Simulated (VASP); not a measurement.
# TlPd3 (P4/mmm) in VASP: single point with PBEsol

Aim: the single point of TlPd3 with PBEsol.

Everything below comes from runs of VASP 6.6.1. Logs are shortened: lines on timing, memory, paths and dates and some standing lists are left out, and cuts for length are marked.

## (1) The cell of the first run

Symmetry: P4/mmm, No. 123, tetragonal system. The conventional cell has a = 4.048 Å, b = 4.048 Å, c = 4.065 Å, α = 90.00°, β = 90.00°, γ = 90.00°. Within 3.8 Å of Tl (site symmetry 4/mmm) lie 12 Pd at 2.86 to 2.87 Å. Pd (site symmetry 4/mmm) has 4 Tl at 2.86 Å and 8 Pd at 2.87 Å within 3.8 Å. Within 3.8 Å of Pd (site symmetry mmm) lie 8 Pd at 2.86 to 2.87 Å and 4 Tl at 2.87 Å.

## (2) Single point, PBEsol, collinear spin, zero start

Input file INCAR:

```
PREC = Accurate ; ENCUT = 500
EDIFF = 1E-6 ; ISMEAR = 0
SIGMA = 0.05 ; LREAL = False
LASPH = True ; NELM = 200
ALGO = Normal ; ISIF = 2
LWAVE = False ; LCHARG = True
ISPIN = 2 ; MAGMOM = 0 0 0 0
LORBIT = 11 ; LMAXMIX = 4
GGA = PS ; LELF = True
LVHAR = True ; NBANDS = 34
GGA_COMPAT = False
```

Input file KPOINTS:

```
Automatic mesh
0
Gamma
  6 6 6
```

Input file POSCAR:

```
TlPd3
1.0
    4.0477200000      0.0000000000      0.0000000000
    0.0000000000      4.0477200000      0.0000000000
    0.0000000000      0.0000000000      4.0654000000
Tl Pd
1 3
Direct
    0.0000000000      0.0000000000      0.0000000000
    0.5000000000      0.5000000000      0.0000000000
    0.5000000000      0.0000000000      0.5000000000
    0.0000000000      0.5000000000      0.5000000000
```

Potentials or basis: VASP PAW PBE potentials, release 64 (Tl_d, Pd).

The run is started by

```bash
> cat potpaw_PBE.64/Tl_d/POTCAR potpaw_PBE.64/Pd/POTCAR > POTCAR
> mpirun -np 1 vasp_std > vasp.out
```

OUTCAR:

```text
PREC = Accurate
   ENCUT = 500
   EDIFF = 1E-6
   ISMEAR = 0
   LREAL = False
   LASPH = True
   NELM = 200
   ISIF = 2
   ISPIN = 2
   LORBIT = 11
   GGA = PS

 ion  position               nearest neighbor table
   1  0.000  0.000  0.000-   2 2.86   2 2.86   2 2.86   2 2.86   4 2.87   3 2.87   4 2.87   4 2.87
                             4 2.87   3 2.87   3 2.87   3 2.87
   2  0.500  0.500  0.000-   1 2.86   1 2.86   1 2.86   1 2.86   4 2.87   3 2.87   3 2.87   3 2.87
                             4 2.87   4 2.87   4 2.87   3 2.87
   3  0.500  0.000  0.500-   4 2.86   4 2.86   4 2.86   4 2.86   2 2.87   2 2.87   2 2.87   2 2.87
                             1 2.87   1 2.87   1 2.87   1 2.87
   4  0.000  0.500  0.500-   3 2.86   3 2.86   3 2.86   3 2.86   2 2.87   1 2.87   2 2.87   1 2.87
                             2 2.87   1 2.87   2 2.87   1 2.87

  LATTYP: Found a simple tetragonal cell.
 ALAT       =     4.0477200000
 C/A-ratio  =     1.0043678911

  Lattice vectors:

 A1 = (   4.0477200000,   0.0000000000,   0.0000000000)
 A2 = (   0.0000000000,   4.0477200000,   0.0000000000)
 A3 = (   0.0000000000,   0.0000000000,   4.0654000000)

Analysis of symmetry for initial positions (statically):
=====================================================================
 Subroutine PRICEL returns:
 Original cell was already a primitive cell.

 Routine SETGRP: Setting up the symmetry group for a
 simple tetragonal supercell.

 Subroutine GETGRP returns: Found 16 space group operations
 (whereof 16 operations were pure point group operations)
 out of a pool of 16 trial point group operations.

The static configuration has the point symmetry D_4h.

Analysis of symmetry for dynamics (positions and initial velocities):
=====================================================================
 Subroutine PRICEL returns:
 Original cell was already a primitive cell.

 Routine SETGRP: Setting up the symmetry group for a
 simple tetragonal supercell.

 Subroutine GETGRP returns: Found 16 space group operations
 (whereof 16 operations were pure point group operations)
 out of a pool of 16 trial point group operations.

The dynamic configuration has the point symmetry D_4h.

Analysis of structural, dynamic, and magnetic symmetry:
=====================================================================
 Subroutine PRICEL returns:
 Original cell was already a primitive cell.

 Routine SETGRP: Setting up the symmetry group for a
 simple tetragonal supercell.

 Subroutine GETGRP returns: Found 16 space group operations
 (whereof 16 operations were pure point group operations)
 out of a pool of 16 trial point group operations.

The overall configuration has the point symmetry D_4h.

 Subroutine INISYM returns: Found 16 space group operations
 (whereof 16 operations are pure point group operations),
 and found     1 'primitive' translations

----------------------------------------------------------------------------------------

                                     Primitive cell

  volume of cell :      66.6077

  direct lattice vectors                    reciprocal lattice vectors
     4.047720000  0.000000000  0.000000000     0.247052662  0.000000000  0.000000000
     0.000000000  4.047720000  0.000000000     0.000000000  0.247052662  0.000000000
     0.000000000  0.000000000  4.065400000     0.000000000  0.000000000  0.245978256

  length of vectors
     4.047720000  4.047720000  4.065400000     0.247052662  0.247052662  0.245978256

  position of ions in fractional coordinates (direct lattice)
     0.000000000  0.000000000  0.000000000
     0.500000000  0.500000000  0.000000000
     0.500000000  0.000000000  0.500000000
     0.000000000  0.500000000  0.500000000

  ion indices of the primitive-cell ions
   primitive index   ion index
                 1           1
                 2           2
                 3           3
                 4           4

[... 25 lines left out ...]

 Following reciprocal coordinates:
            Coordinates               Weight
  0.000000  0.000000  0.000000      1.000000
  0.166667  0.000000  0.000000      4.000000
  0.333333  0.000000  0.000000      4.000000
  0.500000  0.000000  0.000000      2.000000
  0.166667  0.166667  0.000000      4.000000
  0.333333  0.166667  0.000000      8.000000
[... 16 lines left out ...]
  0.333333  0.000000  0.333333      8.000000
  0.500000  0.000000  0.333333      4.000000
 [... further k-points ...]
   k-points           NKPTS =     40   k-points in BZ     NKDIM =     40   number of bands    NBANDS=     34
   number of dos      NEDOS =    301   number of ions     NIONS =      4
   total plane-waves  NPLWV =  27000
   dimension x,y,z NGX =    30 NGY =   30 NGZ =   30
   dimension x,y,z NGXF=    60 NGYF=   60 NGZF=   60
   ions per type =               1   3
   NGX,Y,Z   is equivalent  to a cutoff of  12.32, 12.32, 12.27 a.u.
   NGXF,Y,Z  is equivalent  to a cutoff of  24.64, 24.64, 24.54 a.u.
 SYSTEM =  unknown system
   PREC   = accura    normal or accurate (medium, high low for compatibility)
   ISTART =      0    job   : 0-new  1-cont  2-samecut
   ICHARG =      2    charge: 1-file 2-atom 10-const
   ISPIN  =      2    spin polarized calculation?
   LNONCOLLINEAR =      F non collinear calculations
   LSORBIT =      F    spin-orbit coupling
   LASPH  =      T    aspherical Exc in radial PAW
   ENCUT  =  500.0 eV  36.75 Ry    6.06 a.u.   7.38  7.38  7.41*2*pi/ulx,y,z
   NELM   =    200;   NELMIN=  2; NELMDL= -5     # of ELM steps
   EDIFF  = 0.1E-05   stopping-criterion for ELM
   LREAL  =      F    real-space projection
   EDIFFG = 0.1E-04   stopping-criterion for IOM
   NSW    =      0    number of steps for IOM
   IBRION =     -1    ionic relax: 0-MD 1-quasi-New 2-CG
   NFREE  =      0    steps in history (QN), initial steepest desc. (CG)
   ISIF   =      2    stress and relaxation
   ISYM   =      2    0-nonsym 1-usesym 2-fastsym
   POTIM  = 0.5000    time-step for ionic-motion
   TEBEG  =    0.0;   TEEND  =   0.0 temperature during run
   PSTRESS=    0.0 pullay stress
   NELECT =      43.0000    total number of electrons
   NUPDOWN=      -1.0000    fix difference up-down
   EMIN   =  10.00;   EMAX   =-10.00  energy-range for DOS
   EFERMI =   0.00;   METHOD = LEGACY
   ISMEAR =     0;   SIGMA  =   0.05  broadening in eV -4-tet -1-fermi 0-gaus
   EFERMI_NEDOS =   21; number of points for ismear=-14 and -15
   IALGO  =     38    algorithm
   IMIX   =      4    mixing-type and parameters
     AMIX     =   0.40;   BMIX     =  1.00
     AMIX_MAG =   1.60;   BMIX_MAG =  1.00
  volume/ion in A,a.u.               =      16.65       112.37
  Fermi-wavevector in a.u.,A,eV,Ry     =   1.414891  2.673756 27.237719  2.001916
  Thomas-Fermi vector in A             =   2.536386
   LORBIT       =     11    0 simple, 1 ext, 2 COOP (PROOUT), +10 PAW based schemes
   GGA     = PS    functional components
   LHFCALC =     F    Hartree Fock is set to
   AEXX    =    0.0000 exact exchange contribution
   IVDW    =     0    specifies the selected vdW correction
   LEPSILON=     F    determine dielectric tensor
   LRPA    =     F    only Hartree local field effects (RPA)
 spin polarized calculation
 Gauss-broadening in eV      SIGMA  =   0.05
  energy-cutoff  :      500.00
  volume of cell :       66.61
 maximum number of plane-waves:      1743
 NGX is ok and might be reduce to    30
   NGX = 15   NGY = 15   NGZ = 15

 number of electron      42.9999992 magnetization      -0.0000009

 number of electron      42.9999992 magnetization       0.0000008

 Free energy of the ion-electron system (eV)
  ---------------------------------------------------
  ext. energy  EPLUGINS =         0.00000000
  ---------------------------------------------------
  free energy    TOTEN  =       -21.30362395 eV

  energy without entropy =      -21.29848597  energy(sigma->0) =      -21.30105496

 E-fermi :   9.0970     XC(G=0): -12.8117

 val. band max:        9.0955553761   @ k =   0.3333   0.3333   0.0000
 cond. band min:       9.0999275425   @ k =   0.1667   0.0000   0.1667
 fundamental gap:      0.0043721665
 Fermi energy:         9.0969998318

 spin component 1

 k-point     1 :       0.0000    0.0000    0.0000
  band No.  band energies     occupation
      1      -2.1694      1.00000
      2      -2.1649      1.00000
      3      -2.0391      1.00000
      4      -2.0331      1.00000
      5      -2.0331      1.00000
      6      -0.1531      1.00000
[... 853 lines left out ...]
     32      21.8812      0.00000
     33      22.6809      0.00000

 [... further k-points ...]

 spin component 2

 k-point     1 :       0.0000    0.0000    0.0000
  band No.  band energies     occupation
      1      -2.1694      1.00000
      2      -2.1649      1.00000
      3      -2.0391      1.00000
      4      -2.0331      1.00000
      5      -2.0331      1.00000
      6      -0.1531      1.00000
[... 853 lines left out ...]
     32      21.8812      0.00000
     33      22.6809      0.00000

 [... further k-points ...]

 [bands above 33 left out]

------------------------ aborting loop because EDIFF is reached ----------------------------------------

  FORCE on cell =-STRESS in cart. coord.  units (eV):
  Direction    XX          YY          ZZ          XY          YZ          ZX
  --------------------------------------------------------------------------------------
  -------------------------------------------------------------------------------------
  Total       -2.0340875     -2.0340875     -2.0207031      0.0000000      0.0000000      0.0000000
  in kB      -48.9278361    -48.9278361    -48.6058889      0.0000000      0.0000000      0.0000000
  external PRESSURE =     -48.8205204 kB  Pullay stress =       0.0000000 kB

 VOLUME and BASIS-vectors are now :
 -----------------------------------------------------------------------------
  energy-cutoff  :      500.00
  volume of cell :       66.61
      direct lattice vectors                 reciprocal lattice vectors
     4.047720000  0.000000000  0.000000000     0.247052662  0.000000000  0.000000000
     0.000000000  4.047720000  0.000000000     0.000000000  0.247052662  0.000000000
     0.000000000  0.000000000  4.065400000     0.000000000  0.000000000  0.245978256

 POSITION                                       TOTAL-FORCE (eV/Angst)
 -----------------------------------------------------------------------------------
      0.00000      0.00000      0.00000         0.000000      0.000000      0.000000
      2.02386      2.02386      0.00000         0.000000      0.000000      0.000000
      2.02386      0.00000      2.03270         0.000000      0.000000      0.000000
      0.00000      2.02386      2.03270         0.000000      0.000000      0.000000
 -----------------------------------------------------------------------------------
    total drift:                                0.000000      0.000000     -0.000000

  FREE ENERGIE OF THE ION-ELECTRON SYSTEM (eV)
  ---------------------------------------------------
  free  energy   TOTEN  =       -21.3036239533 eV

  energy  without entropy=      -21.2984859669  energy(sigma->0) =      -21.30105496

 total charge

# of ion       s       p       d       tot
------------------------------------------
    1        0.965   0.649   9.694  11.308
    2        0.413   0.395   8.571   9.379
    3        0.414   0.394   8.570   9.378
    4        0.414   0.394   8.570   9.378
--------------------------------------------------
tot          2.206   1.832  35.405  39.443

 magnetization (x)

# of ion       s       p       d       tot
------------------------------------------
    1       -0.000  -0.000  -0.000  -0.000
    2       -0.000  -0.000  -0.000  -0.000
    3       -0.000  -0.000   0.000   0.000
    4       -0.000  -0.000   0.000   0.000
--------------------------------------------------
tot         -0.000  -0.000   0.000  -0.000
```

Run time: 72 s. Hardware: 1 thread of Intel Xeon 6975P-C (Granite Rapids), shared host; peak memory 0.27 GiB.

What came out:

```yaml
Free_energy: -21.3036 eV
Pressure: -4.9 GPa
Net_moment: 0.00 μB per cell
Valence_electrons_inside_the_program's_atomic_spheres: Tl 11.31; Pd 9.38
```

Caveat: the cell stands under tension; the PAW data sets were made with another functional, which shifts forces and pressure a little; spin-orbit coupling is left out, which moves the levels of the heavy elements.
